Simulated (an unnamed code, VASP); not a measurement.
# ZrO2: VASP beside the unnamed code

One calculation is typed for both programs; each brings its own data sets. How far apart do they land? The cell is taken from a series of runs on this material, whose earlier steps may have relaxed, scaled, displaced or heated it; both programs get it as it stands.

Main program and level: unnamed code; plane waves, with VASP 6.6.1 beside it; HSE06.

## (1) The starting structure

Symmetry: P2_1/c, No. 14, monoclinic system. The conventional cell has a = 5.249 Å, b = 5.312 Å, c = 5.422 Å, α = 90.00°, β = 99.25°, γ = 90.00°. Nearest to Zr lie 7 O at 2.07 to 2.37 Å. O has 3 Zr at 2.07 to 2.18 Å nearest. Nearest to O lie 4 Zr at 2.16 to 2.37 Å. Farther neighbours and most contacts between anions are not listed.

## (2) the unnamed code: single point, HSE06

The unnamed code runs on its PAW soft_1 files.

A single point takes one fixed geometry, so differences don't come from the geometry; what else differs is listed under the comparison.

The input, input.yaml:

```yaml
crystal:
  lattice:
    - [5.249124, 0.0, 0.0]
    - [0.0, 5.312364, 0.0]
    - [-0.8714222515, 0.0, 5.3513219802]
  atoms:
    - { symbol: Zr, position: [0.273977771, 0.0460018132, 0.2115648076] }
    - { symbol: Zr, position: [0.726022229, 0.5460018132, 0.2884351924] }
    - { symbol: Zr, position: [0.726022229, 0.9539981868, 0.7884351924] }
    - { symbol: Zr, position: [0.273977771, 0.4539981868, 0.7115648076] }
    - { symbol: O, position: [0.0632751221, 0.3235092579, 0.3541282463] }
    - { symbol: O, position: [0.9367248779, 0.8235092579, 0.1458717537] }
    - { symbol: O, position: [0.9367248779, 0.6764907421, 0.6458717537] }
    - { symbol: O, position: [0.0632751221, 0.1764907421, 0.8541282463] }
    - { symbol: O, position: [0.4558469811, 0.7574254706, 0.4696816275] }
    - { symbol: O, position: [0.5441530189, 0.2574254706, 0.0303183725] }
    - { symbol: O, position: [0.5441530189, 0.2425745294, 0.5303183725] }
    - { symbol: O, position: [0.4558469811, 0.7425745294, 0.9696816275] }
kpoints:
  mp_grid: { grid: [4, 4, 4] }
  band_path:
    path:
      - [0.0, 0.0, 0.0]
      - [0.0, 0.5, 0.0]
      - [0.0, 0.5, 0.5]
      - [0.0, 0.0, 0.5]
      - [-0.5, 0.0, 0.5]
      - [-0.5, 0.5, 0.5]
      - [-0.5, 0.5, 0.0]
      - [-0.5, 0.0, 0.0]
    npoints: 1
hamiltonian:
  xc: hse06
  pseudopotentials: { kind: paw, paw: { folder: soft_1 } }
scf:
  occupations: { method: fixed }
  n_extra_bands: 8
output:
  eigenvalues: true
```

Launch:

```sh
> dft run input.yaml --threads 2 --pin off --max-ram 73728MiB --backend cuda --events-out ev --progress --plain --runs-dir out --devices 1 --max-vram 13GiB
```

Numbers of over 12 decimals in the logs are rounded to 6 here.

What it wrote:

```text
scf.n_extra_bands = 8 over 48 filled bands (N_el = 96.0): the run solves 56 bands
GPUs: using 1 of 1 available (devices: 1).
Engine: dft, x86_64-unknown-linux-gnu
Pseudopotentials: kind: paw
Pseudopotential: Zr, paw, valence charge 12, recommended cutoff 420 eV (normal), soft_1/Zr.paw
Pseudopotential: O, paw, valence charge 6, recommended cutoff 420 eV (normal), soft_1/O.paw
Functional definition: HSE06
  parameter a = 0.25
  parameter omega = 0.11/bohr
  exchange = pbe_x - a*pbe_x_sr(omega) + a*exact_x_sr(omega)
  correlation = pbe_c
davidson cushion auto → on  (no smearing: the cushion is to keep the highest requested band from converging to the state above it; pin scf.eigensolver.cushion to override)
device memory: the entry about to start is reckoned to put 2.7 GiB on a device that reports 29.8 GiB free (of which the cap on the GPU budget leaves the run 13.0 GiB)
GPU FFT provider: cuFFT
GPU libraries: cuBLAS 13.8.2, cuFFT 12.4.0, cuSOLVER 12.3.4
Crystal: 12 atoms, lattice volume = 149.223 Å³
Basis set: ecut = 420 eV, 2917 PW (Γ)
Bands: 56, of which v1, the nominal top of the filled ones, is band 48 counted from 1 (47 counted from 0)
Symmetry: 4 space group operations
Space group: P21/c (ITA 14), of the structure as read, at distance tolerance 5.3e-5 Å
k-points: 30 of 64
Non-local potential: Zr, projectors of the file, l = 0: 3, l = 1: 2, l = 2: 2, l = 3: 1
Non-local potential: O, projectors of the file, l = 0: 2, l = 1: 2, l = 2: 1
PAW form: soft (Blöchl's): semilocal exchange-correlation on the pseudo side does not see the compensation charge
PAW frozen core: Zr, regenerated for the run's functional, and the local potential with it (the file was generated under x = pbe(κ = 0.804, μ = 0.219515), c = pbe(β = 0.066725))
PAW frozen core: O, regenerated for the run's functional, and the local potential with it (the file was generated under x = pbe(κ = 0.804, μ = 0.219515), c = pbe(β = 0.066725))
PAW one-centre angular grid: Zr, 590 points (default); XC on 64 Gauss nodes
PAW one-centre angular grid: O, 110 points (default); XC on 96 Gauss nodes
Initial density: superposition of atomic densities (chi_scale 0.1, normalization cell, long waves kept (reshape's long-wave potential 0.02 eV rms))
Initial wavefunctions: pseudopotential atomic-orbital guess
GPU buffer pool allocated for 51840 grid points (all kernels)
GPU transforms: local potential and band sums: pruned to the plane-wave sphere, on 36×36×40
Functional: x = pbe(κ = 0.804, μ = 0.219515), c = pbe(β = 0.066725), warm-up for x = pbe(κ = 0.804, μ = 0.219515) + 0.25 (exact − pbe) at short range (hse, ω = 0.207870 Å⁻¹), c = pbe(β = 0.066725); HSE06 as pw.x's `hse` composes it (authors' and Libxc's form: `xc: wpbeh`)
SCF iter   1: F=—  HF=-21296.245592 eV  |F-HF|=—  |Δ(HF+E_count)|=         —  Δρ=5.10e-2  dr2=3.94e0  ethr=1.00e-1  ⟨swp⟩=3.0  Hψ=5065  notcnv=0
preconditioner: auto → none  [insulator: Δε(μ)=3.712 eV  Ē_g=16.117 eV  n_scr=36 (ndim 8)  ℏωp=28.5 eV  f_vac=0.000]
SCF iter   2: F=—  HF=-21296.191014 eV  |F-HF|=—  |Δ(HF+E_count)|=   5.46e-2  Δρ=3.67e-2  dr2=1.10e0  ethr=4.10e-3  ⟨swp⟩=3.8  Hψ=4914  notcnv=0
SCF iter   3: F=—  HF=-21296.277548 eV  |F-HF|=—  |Δ(HF+E_count)|=   8.65e-2  Δρ=2.05e-2  dr2=7.43e-1  ethr=1.14e-3  ⟨swp⟩=3.5  Hψ=4832  notcnv=0
iter 4 solved again at ethr=2.31e-5 eV; its pass at ethr=7.74e-4 eV (dr2=2.22e-2 eV) is discarded
SCF iter   4: F=—  HF=-21296.184238 eV  |F-HF|=—  |Δ(HF+E_count)|=   9.33e-2  Δρ=4.50e-3  dr2=2.13e-2  ethr=2.31e-5  ⟨swp⟩=3.8  Hψ=8573  notcnv=0
SCF iter   5: F=—  HF=-21296.190255 eV  |F-HF|=—  |Δ(HF+E_count)|=   6.02e-3  Δρ=3.53e-3  dr2=1.73e-2  ethr=2.21e-5  ⟨swp⟩=4.0  Hψ=4970  notcnv=0
SCF iter   6: F=-21296.187675 eV  HF=-21296.187642 eV  |F-HF|=3.28e-5  |Δ(HF+E_count)|=   2.61e-3  Δρ=5.49e-4  dr2=2.30e-4  ethr=1.80e-5  ⟨swp⟩=3.0  Hψ=4216  notcnv=0
SCF 1 stopped early in 6 iterations: F = -21296.187675 eV  dr2 = 2.30e-4
  greatest PAW one-centre occupation: 0.997 electrons in one spin orbital (limit 2), on the Zr atom at site 3 (counted from 0), in its partial waves of l = 0
device memory: the entry about to start is reckoned to put 3.2 GiB (of the 3.6 GiB reckoned in all, the device holds 0.4 GiB already) on a device that reports 29.5 GiB free (of which the cap on the GPU budget leaves the run 12.7 GiB)
GPU FFT provider: cuFFT
GPU libraries: cuBLAS 13.8.2, cuFFT 12.4.0, cuSOLVER 12.3.4
Initial density: handed on by an earlier stage of this run
Initial wavefunctions: those handed on with the density
GPU buffer pool allocated for 51840 grid points (all kernels)
GPU transforms: local potential and band sums: pruned to the plane-wave sphere, on 36×36×40
Functional: x = pbe(κ = 0.804, μ = 0.219515) + 0.25 (exact − pbe) at short range (hse, ω = 0.207870 Å⁻¹), c = pbe(β = 0.066725); HSE06 as pw.x's `hse` composes it (authors' and Libxc's form: `xc: wpbeh`)
Exchange kernel: α = 0.2500, screened, ω = 0.2079 Å⁻¹, Wigner–Seitz truncation, v(0) = 1046.1509 eV·Å³, q-mesh 4×4×4, nearest image of the exchange supercell L = 21.00 Å, pair-density grid 30×30×30, without the augmentation charges, whose exchange is taken in its separable form by FFT convolution over the k-point mesh (sized by the pseudopotential files, 36×36×36 at the most), smooth part of the exact exchange by density-matrix convolution in up to 5.62 GiB of GPU memory as planned if the GPU has room (build and FFT work areas not counted)
Frozen-core exchange: fock
SCF iter   1: F=—  HF=-21304.612871 eV  |F-HF|=—  |Δ(HF+E_count)|=         —  Δρ=1.32e-2  dr2=4.33e-1  ethr=2.40e-6  ⟨swp⟩=6.7  Hψ=8801  notcnv=0
preconditioner: auto → none  [insulator: Δε(μ)=5.564 eV  Ē_g=18.554 eV  n_scr=36 (ndim 8)  ℏωp=28.5 eV  f_vac=0.035]
SCF iter   2: F=—  HF=-21304.467558 eV  |F-HF|=—  |Δ(HF+E_count)|=   1.45e-1  Δρ=3.36e-3  dr2=1.98e-2  ethr=2.40e-6  ⟨swp⟩=5.0  Hψ=7723  notcnv=0
SCF iter   3: F=—  HF=-21304.535353 eV  |F-HF|=—  |Δ(HF+E_count)|=   6.78e-2  Δρ=3.03e-3  dr2=1.59e-2  ethr=2.40e-6  ⟨swp⟩=4.0  Hψ=6287  notcnv=0
SCF iter   4: F=—  HF=-21304.530276 eV  |F-HF|=—  |Δ(HF+E_count)|=   5.08e-3  Δρ=8.18e-4  dr2=9.37e-4  ethr=2.40e-6  ⟨swp⟩=4.0  Hψ=5936  notcnv=0
SCF iter   5: F=—  HF=-21304.530289 eV  |F-HF|=—  |Δ(HF+E_count)|=   1.22e-5  Δρ=4.49e-4  dr2=3.45e-4  ethr=6.94e-7  ⟨swp⟩=4.0  Hψ=4919  notcnv=0
SCF iter   6: F=—  HF=-21304.531633 eV  |F-HF|=—  |Δ(HF+E_count)|=   1.34e-3  Δρ=5.90e-4  dr2=5.00e-4  ethr=2.60e-7  ⟨swp⟩=4.0  Hψ=5370  notcnv=0
SCF iter   7: F=—  HF=-21304.531522 eV  |F-HF|=—  |Δ(HF+E_count)|=   1.12e-4  Δρ=2.75e-4  dr2=1.08e-4  ethr=2.60e-7  ⟨swp⟩=3.0  Hψ=3980  notcnv=0
SCF iter   8: F=-21304.531493 eV  HF=-21304.531497 eV  |F-HF|=4.03e-6  |Δ(HF+E_count)|=   2.44e-5  Δρ=6.10e-5  dr2=6.80e-6  ethr=1.10e-7  ⟨swp⟩=3.0  Hψ=4292  notcnv=0
SCF 2 stopped early in 8 iterations: F = -21304.531493 eV  dr2 = 6.80e-6
  greatest PAW one-centre occupation: 0.999 electrons in one spin orbital (limit 2), on the Zr atom at site 2 (counted from 0), in its partial waves of l = 0
hybrid outer 1: dexx = +7.779e-2 eV, tail = 8.86e-5 eV
GPU FFT provider: cuFFT
GPU libraries: cuBLAS 13.8.2, cuFFT 12.4.0, cuSOLVER 12.3.4
GPU buffer pool allocated for 51840 grid points (all kernels)
GPU transforms: local potential and band sums: pruned to the plane-wave sphere, on 36×36×40
Exchange kernel: α = 0.2500, screened, ω = 0.2079 Å⁻¹, Wigner–Seitz truncation, v(0) = 1046.1509 eV·Å³, q-mesh 4×4×4, nearest image of the exchange supercell L = 21.00 Å, pair-density grid 30×30×30, without the augmentation charges, whose exchange is taken in its separable form by FFT convolution over the k-point mesh (sized by the pseudopotential files, 36×36×36 at the most), smooth part of the exact exchange by density-matrix convolution in up to 5.62 GiB of GPU memory as planned if the GPU has room (build and FFT work areas not counted)
Frozen-core exchange: fock
SCF iter   1: F=—  HF=-21304.530911 eV  |F-HF|=—  |Δ(HF+E_count)|=         —  Δρ=4.34e-5  dr2=1.74e-6  ethr=4.62e-7  ⟨swp⟩=3.5  Hψ=4186  notcnv=0
preconditioner: auto → none  [insulator: Δε(μ)=5.228 eV  Ē_g=18.406 eV  n_scr=36 (ndim 8)  ℏωp=28.5 eV  f_vac=0.039]
SCF iter   2: F=—  HF=-21304.530912 eV  |F-HF|=—  |Δ(HF+E_count)|=   8.64e-7  Δρ=1.57e-5  dr2=2.73e-7  ethr=1.50e-9  ⟨swp⟩=4.9  Hψ=6150  notcnv=0
SCF iter   3: F=—  HF=-21304.530913 eV  |F-HF|=—  |Δ(HF+E_count)|=   1.71e-6  Δρ=1.46e-5  dr2=3.26e-7  ethr=1.59e-10  ⟨swp⟩=5.9  Hψ=6143  notcnv=0
iter 4 solved again at ethr=1.66e-12 eV; its pass at ethr=1.59e-10 eV (dr2=1.59e-9 eV) is discarded
SCF iter   4: F=-21304.530913 eV  HF=-21304.530913 eV  |F-HF|=1.08e-9  |Δ(HF+E_count)|=   9.02e-8  Δρ=1.57e-6  dr2=3.89e-9  ethr=1.66e-12  ⟨swp⟩=3.0  Hψ=9276  notcnv=0
SCF 3 converged in 4 iterations: F = -21304.530913 eV  dr2 = 3.89e-9
hybrid outer 2: dexx = +1.968e-6 eV, tail = 2.17e-8 eV, Δε = 1.45e-3 eV (about 2.37e-5 eV left of the loop's levels)
the search or the solves at the SCF's close seem to have found levels that the self-consistency loop had missed (the run counts 1). By its estimate they hold under 1e-12 electrons; where the run keeps them, the occupations were computed again with them
device memory: the entry about to start is reckoned to put 1.0 GiB on a device that reports 29.6 GiB free (of which the cap on the GPU budget leaves the run 13.0 GiB)
NSCF: frozen V_eff on 8 k-points
hybrid SCF converged: 2 outer / 12 inner (+6 warm-up), last move |dexx| = 1.97e-6 eV, tail = 2.17e-8 eV
Stability not checked: this state was not tested for a lower state beside it, because the functional holds exact exchange (a hybrid, or Hartree-Fock), whose exchange loop this test does not read (fock_operator; see scf.lower_state_search)
Free energy (F): -21304.530913 eV
Frozen-core exchange: fock
Harris-Foulkes:  -21304.530913 eV  (|F-HF|=1.08e-9)
Internal energy: -21304.530913 eV  (E = F + TS)
E sigma→0 (E₀):  -21304.530913 eV
Fermi energy:    8.535765 eV
--- Per-component energies (eV) ---
  E_band       = -639.677669
  E_kinetic    = 2611.649954
  E_local      = -5153.723851  (includes V_loc(G=0)·N_el)
  E_nonlocal   = 688.765294
  E_hartree    = 1792.616001
  E_xc         = -959.719254
  E_vxc        = -1168.049167  (∫ρ·V_xc dr)
  E_exx        = -281.912918  (= α·E_x^exact, valence–valence)
  E_paw        = -13114.880399  (= ΣΔE_a)
  E_vpaw       = -639.733300  (= ΣTr[D̂ρ^β])
  E_aug_tail   = 0.006006  (compensation charges beyond the density's cutoff)
  E_ewald      = -6885.542055
  E_core_change = -1.789691  (= ΣΔE_core)
  E_smearing   = -0.000000  (= −TS)
  E_closure    = -0.000000  (closes the sum)
  Σ components = -21304.530913   (vs F -21304.530913, Δ=0.00e0)
--- Band table (eV; the first three rows and the last of 30) ---
  k-point 0: bands = [... 44 lower, 7.9108, 8.0364, 8.3442, 8.5358, 14.1418, 14.3110, 14.7170, 15.0368, ... 4 higher]
  k-point 1: bands = [... 44 lower, 7.8546, 7.9017, 8.1770, 8.2633, 14.1949, 14.3792, 14.4949, 14.8504, ... 4 higher]
  k-point 2: bands = [... 44 lower, 7.8024, 7.8024, 8.0441, 8.0441, 14.3640, 14.3640, 14.5251, 14.5251, ... 4 higher]
  k-point 29: bands = [... 44 lower, 7.5486, 7.5486, 7.8219, 7.8219, 14.1205, 14.1205, 14.6594, 14.6594, ... 4 higher]
```

Elapsed: 56 s, on 1 × NVIDIA H100 80GB HBM3 (shared by up to 6 runs) with 2 threads of AMD EPYC 7R13 (Zen 3), shared host; peak memory 1.8 GiB.

In the SCF lines HF is the Harris–Foulkes energy and dr2 the Hartree energy of the density residual, in eV; the loop may stop once dr2 is under the threshold and the program's other checks hold. Hψ counts applications of the Hamiltonian.

(Part 1 of 2 ends here.)

[Lines on the potential files, build, host, timing and source positions are cut from VASP's logs without a mark.]

[Logs are printed without paths, hosts, clocks, repeated set-up lines and the standing remarks that a program may print on its own settings, such as how far it seeks lower states.]

[Hosts, paths, dates, database ids (printed as entryN), source tags and the programs' standing remarks are cut or masked in the printed files.]

[VASP runs that did not converge can be left out without a line of their own.]
